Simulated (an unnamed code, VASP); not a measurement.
# Si in VASP and in the unnamed code

Contents of INCAR:

```
SYSTEM = Si
PREC     = Accurate       ! precision mode
ENCUT    = 520            ! plane-wave cutoff, eV
EDIFF    = 1E-6           ! SCF threshold, eV
ISMEAR   = 0              ! smearing method
SIGMA    = 0.05           ! smearing width, eV
LREAL    = .False.        ! projectors in reciprocal space
LASPH    = .True.         ! aspherical terms in the spheres
NELM     = 60             ! most SCF steps
ALGO     = Normal         ! electronic algorithm
ISIF     = 2              ! what is computed and relaxed
LWAVE    = .False.        ! write WAVECAR
LCHARG   = .False.        ! write CHGCAR
GGA      = PE             ! functional
NBANDS   = 11             ! bands
```

KPOINTS

```
regular mesh
0
Gamma
  10 10 10
  0 0 0
```

The input POSCAR:

```
Si
1.0
    0.0000000000      2.9027303760      2.6025880551
    2.9027303760      0.0000000000      2.6025880551
    2.9027303760      2.9027303760      0.0000000000
Si
2
Direct
    0.5000000000      0.5000000000      0.5000000000
    0.7500000000      0.7500000000      0.7500000000
```

Input for the unnamed code:

```yaml
crystal:
  lattice:
    - [0.0, 2.902730376, 2.6025880551]
    - [2.902730376, 0.0, 2.6025880551]
    - [2.902730376, 2.902730376, 0.0]
  atoms:
    - { symbol: Si, position: [0.5, 0.5, 0.5] }
    - { symbol: Si, position: [0.75, 0.75, 0.75] }
basis:
  ecutwfc: 420
kpoints:
  mp_grid: { grid: [10, 10, 10] }
hamiltonian:
  xc: pbe
scf:
  occupations: { method: gaussian, width: 0.05 }
output:
  forces: true
  stress: true
  eigenvalues: true
```

Alike in both runs: task single point; functional PBE; k mesh 10 × 10 × 10; occupations gaussian, width 0.05 eV; no spin polarisation.

```csv
,VASP,unnamed code
version,VASP 6.6.1,unnamed code
potentials or method,"VASP PAW PBE potentials, release 64 (Si), cutoff 520 eV","scalar-relativistic, plane waves, PAW"
valence electrons in the cell,8,8
```

The unnamed code gave:

```
gap on the k mesh at the Fermi level (eV)                     : none
pressure (GPa)                                                : -5.5
traceless stress, the component that is largest in VASP (GPa) : 5.64
```

Question: What did VASP give for the same quantities?

Answer: gap on the k mesh at the Fermi level (eV): none; pressure (GPa): -5.6; traceless stress, the component that is largest in VASP (GPa): 5.65.

A gap of «none» marks a metal or a gap that the smearing closes.

Cost of the runs:

|  | VASP | unnamed code |
| --- | --- | --- |
| wall time | not given | 2.3 s |
| run on | 1 core | 1 thread |
| processor | Intel Xeon 6975P-C | Arm Neoverse V1 |
| launch command | `mpirun -np 1 vasp_std > vasp.out` | `dft run input.yaml --threads 1 --pin off --max-ram 2048MiB --backend cpu --events-out ev --progress --plain --runs-dir out` |

Each run was timed once on a shared host, so it is rough. A time includes anything else that the run computed. The unnamed code was a development build. These times show the scale of the cost.
